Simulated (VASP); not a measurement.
# Li3Rh (Fm-3m) in VASP: a series of runs, part 2 of 2

VASP 6.6.1.

**4. Single point, r2SCAN (functional r2SCAN, strained and moved within the space group)**

File POSCAR:

```
Li3Rh
1.0
    0.0000000000      3.1093130939      3.1093130939
    3.1093130939      0.0000000000      3.1093130939
    3.1093130939      3.1093130939      0.0000000000
Li Rh
3 1
Direct
    0.2500000000      0.2500000000      0.2500000000
    0.7500000000      0.7500000000      0.7500000000
    0.5000000000      0.5000000000      0.5000000000
    0.0000000000      0.0000000000      0.0000000000
```

File INCAR.step1:

```
SYSTEM = Li3Rh
PREC = Accurate ; ENCUT = 520
ISMEAR = 0 ; SIGMA = 0.1
LREAL = .FALSE. ; LASPH = .TRUE.
NELM = 100 ; NBANDS = 20
GGA = PE ; ALGO = Normal
EDIFF = 1E-4 ; LWAVE = .TRUE.
LCHARG = .FALSE.
```

File INCAR.step2:

```
SYSTEM = Li3Rh
PREC = Accurate ; ENCUT = 520
EDIFF = 1E-6 ; ISMEAR = 0
SIGMA = 0.1 ; LREAL = .FALSE.
LASPH = .TRUE. ; NELM = 100
ALGO = Normal ; ISIF = 2
LWAVE = .FALSE. ; LCHARG = .TRUE.
METAGGA = R2SCAN ; LMIXTAU = .TRUE.
LELF = .TRUE. ; LVHAR = .TRUE.
NBANDS = 20 ; ISTART = 1
```

File KPOINTS:

```
Automatic mesh
0
G
  12 12 12
  0 0 0
```

Potentials or basis: VASP PAW PBE potentials, release 64 (Li_sv, Rh_pv).

On the command line:

```console
$ cat potpaw_PBE.64/Li_sv/POTCAR potpaw_PBE.64/Rh_pv/POTCAR > POTCAR
$ cp INCAR.step1 INCAR
$ mpirun -np 1 vasp_std > vasp.out
$ cp INCAR.step2 INCAR
$ mpirun -np 1 vasp_std > vasp.out
```

OUTCAR:

```text
SYSTEM = Li3Rh
   PREC = Accurate
   ENCUT = 520
   EDIFF = 1E-6
   ISMEAR = 0
   LREAL = .FALSE.
   LASPH = .TRUE.
   NELM = 100
   ISIF = 2
   METAGGA = R2SCAN
   ISTART = 1

 ion  position               nearest neighbor table
   1  0.250  0.250  0.250-   4 2.69   4 2.69   4 2.69   4 2.69
   2  0.750  0.750  0.750-   4 2.69   4 2.69   4 2.69   4 2.69
   3  0.500  0.500  0.500-
   4  0.000  0.000  0.000-   1 2.69   2 2.69   2 2.69   2 2.69   2 2.69   1 2.69   1 2.69   1 2.69

  LATTYP: Found a face centered cubic cell.
 ALAT       =     6.2186261878

  Lattice vectors:

 A1 = (   0.0000000000,   3.1093130939,   3.1093130939)
 A2 = (   3.1093130939,   0.0000000000,   3.1093130939)
 A3 = (   3.1093130939,   3.1093130939,   0.0000000000)

Analysis of symmetry for initial positions (statically):
=====================================================================
 Subroutine PRICEL returns:
 Original cell was already a primitive cell.

[... 167 lines left out ...]
  ---------------------------------------------------
  ext. energy  EPLUGINS =         0.00000000
  ---------------------------------------------------
  free energy    TOTEN  =       -31.27261453 eV

  energy without entropy =      -31.26853827  energy(sigma->0) =      -31.27057640

 E-fermi :   2.7748     XC(G=0):  -9.8426

 val. band max:        2.7632105026   @ k =   0.5000   0.0833   0.0000
 cond. band min:       2.8054268104   @ k =  -0.2500   0.5000   0.2500
 fundamental gap:      0.0422163078
 Fermi energy:         2.7748003573

 k-point     1 :       0.0000    0.0000    0.0000
  band No.  band energies     occupation
      1     -44.4730      2.00000
      2     -43.8467      2.00000
      3     -43.8314      2.00000
      4     -43.1335      2.00000
      5     -43.1335      2.00000
      6     -43.1335      2.00000
[... 541 lines left out ...]
     19      13.3352      0.00000
     20      14.4272      0.00000

 [... further k-points ...]
[... 5 lines left out ...]
  --------------------------------------------------------------------------------------
  -------------------------------------------------------------------------------------
  Total       -1.7152565     -1.7152565     -1.7152565      0.0000000     -0.0000000      0.0000000
  in kB      -45.7105338    -45.7105338    -45.7105338      0.0000000     -0.0000000      0.0000000
  external PRESSURE =     -45.7105338 kB  Pullay stress =       0.0000000 kB

 VOLUME and BASIS-vectors are now :
 -----------------------------------------------------------------------------
  energy-cutoff  :      520.00
  volume of cell :       60.12
      direct lattice vectors                 reciprocal lattice vectors
     0.000000000  3.109313094  3.109313094    -0.160807222  0.160807222  0.160807222
     3.109313094  0.000000000  3.109313094     0.160807222 -0.160807222  0.160807222
     3.109313094  3.109313094  0.000000000     0.160807222  0.160807222 -0.160807222

 POSITION                                       TOTAL-FORCE (eV/Angst)
 -----------------------------------------------------------------------------------
      1.55466      1.55466      1.55466         0.000000      0.000000      0.000000
      4.66397      4.66397      4.66397        -0.000000     -0.000000     -0.000000
      3.10931      3.10931      3.10931        -0.000000      0.000000     -0.000000
      0.00000      0.00000      0.00000        -0.000000      0.000000     -0.000000
 -----------------------------------------------------------------------------------
    total drift:                               -0.000000      0.000000      0.000000

  FREE ENERGIE OF THE ION-ELECTRON SYSTEM (eV)
  ---------------------------------------------------
  free  energy   TOTEN  =       -31.2726145278 eV

  energy  without entropy=      -31.2685382659  energy(sigma->0) =      -31.27057640
```

OSZICAR.step1:

```text
N       E                     dE             d eps       ncg     rms          rms(c)
DAV:   1     0.179099268440E+03    0.17910E+03   -0.12981E+04  3160   0.128E+03
DAV:   2     0.152086580334E+01   -0.17758E+03   -0.17277E+03  3056   0.343E+02
DAV:   3    -0.127865824590E+02   -0.14307E+02   -0.14083E+02  5404   0.641E+01
DAV:   4    -0.132227082152E+02   -0.43613E+00   -0.43505E+00  3588   0.146E+01
DAV:   5    -0.132422155544E+02   -0.19507E-01   -0.19505E-01  4312   0.221E+00    0.384E+00
DAV:   6    -0.133262290301E+02   -0.84013E-01   -0.32648E+00  3228   0.912E+00    0.317E+00
DAV:   7    -0.131109952604E+02    0.21523E+00   -0.10237E+00  3136   0.531E+00    0.114E+00
DAV:   8    -0.131051987920E+02    0.57965E-02   -0.54411E-02  4532   0.123E+00    0.342E-01
DAV:   9    -0.131033270892E+02    0.18717E-02   -0.14505E-02  3700   0.578E-01    0.112E-01
DAV:  10    -0.131034168291E+02   -0.89740E-04   -0.37272E-04  3456   0.157E-01
   1 F= -.13103417E+02 E0= -.13101119E+02  d E =-.459513E-02
```

It took 8.5 min on 1 thread of Intel Xeon Platinum 8488C (Sapphire Rapids), shared host; peak memory 0.26 GiB.

What came out:

```yaml
Free_energy: -31.2726 eV
Band_gap_on_the_k_mesh: none (metal or under the smearing width)
```

Levels at points of the mesh, in eV from the Fermi level:
```tsv
k point	band 10	band 11	band 12	band 13	band 14	band 15
(0.00, 0.00, 0.00)	-1.25	-0.58	-0.58	5.70	5.70	5.70
(0.50, 0.00, 0.00)	-0.98	-0.39	-0.39	-0.06	4.81	4.81
(0.50, 0.50, 0.00)	-0.37	-0.32	-0.13	0.39	1.37	1.37
```

Caveat: the cutoff is under 1.25 times the usual one of these potentials, so pressure, stress and relaxed cells hold a basis-set (Pulay) error; the PAW data sets were made with another functional, which shifts forces and pressure a little.

**5. Single point, PBEsol (one atom moved)**

File INCAR:

```
ALGO = Normal
EDIFF = 1E-7
ENCUT = 520
GGA = PS
ISIF = 2
ISMEAR = 0
LASPH = True
LCHARG = False
LREAL = False
LWAVE = False
NBANDS = 20
NELM = 100
PREC = Accurate
SIGMA = 0.1
```

File KPOINTS:

```
k-points
0
Gamma
  10 10 10
```

File POSCAR:

```
Li3Rh
1.0
    0.0000000000      2.9814105800      2.9814105800
    2.9814105800      0.0000000000      2.9814105800
    2.9814105800      2.9814105800      0.0000000000
Li Rh
3 1
Direct
    0.2500000000      0.2500000000      0.2500000000
    0.7248441223      0.7751558777      0.7751558777
    0.5000000000      0.5000000000      0.5000000000
    0.0000000000      0.0000000000      0.0000000000
```

On the command line:

```console
$ cat potpaw_PBE.64/Li_sv/POTCAR potpaw_PBE.64/Rh_pv/POTCAR > POTCAR
$ mpirun -np 1 vasp_std > vasp.out
```

Wall time 2.4 min (1 thread of Intel Xeon Platinum 8488C (Sapphire Rapids), shared host); peak memory 0.29 GiB.

Results (log left out):

| Property | Result |
| --- | --- |
| Free energy | -13.8891 eV |
| Largest force | 0.514 eV/Å |
| Band gap on the k mesh | none (metal or under the smearing width) |

Forces in eV/Å, atoms in the order of the input:
```
Li   0.076  0.000  0.000
Li  -0.514  0.000  0.000
Li   0.163  0.000  0.000
Rh   0.275  0.000  0.000
```

Levels at points of the mesh, in eV from the Fermi level:
| k point | band 10 | band 11 | band 12 | band 13 | band 14 | band 15 |
| --- | --- | --- | --- | --- | --- | --- |
| (0.00, 0.00, 0.00) | -1.41 | -0.71 | -0.70 | 5.47 | 5.66 | 5.73 |
| (0.50, 0.00, 0.00) | -0.92 | -0.52 | -0.46 | -0.12 | 4.61 | 4.92 |
| (0.00, 0.50, 0.00) | -1.00 | -0.50 | -0.44 | 0.00 | 4.72 | 5.05 |
| (0.50, 0.50, 0.00) | -0.44 | -0.39 | -0.11 | 0.45 | 1.25 | 1.25 |
| (0.00, 0.50, 0.50) | -0.41 | -0.40 | -0.14 | 0.48 | 1.21 | 1.26 |

Caveat: the cutoff is under 1.25 times the usual one of these potentials, so pressure, stress and relaxed cells hold a basis-set (Pulay) error; the PAW data sets were made with another functional, which shifts forces and pressure a little.

**6. Summary**

| level | cell | k mesh | gap on the mesh (eV) |
| --- | --- | --- | --- |
| PBEsol | strained and moved within the space group | 12 × 12 × 12 | none |
| r2SCAN | functional r2SCAN, strained and moved within the space group | 12 × 12 × 12 | none |
| PBEsol | one atom moved | 10 × 10 × 10 | none |

Alike in all rows: task single point; potentials or basis VASP PAW PBE potentials, release 64 (Li_sv, Rh_pv); no spin polarisation; cutoff (eV) 520; smearing gaussian 0.1 eV.

Caveats: the cutoff is under 1.25 times the usual one of these potentials, so pressure, stress and relaxed cells hold a basis-set (Pulay) error; the PAW data sets were made with another functional, which shifts forces and pressure a little.

Absolute energies hang on the potentials; compare differences alone.
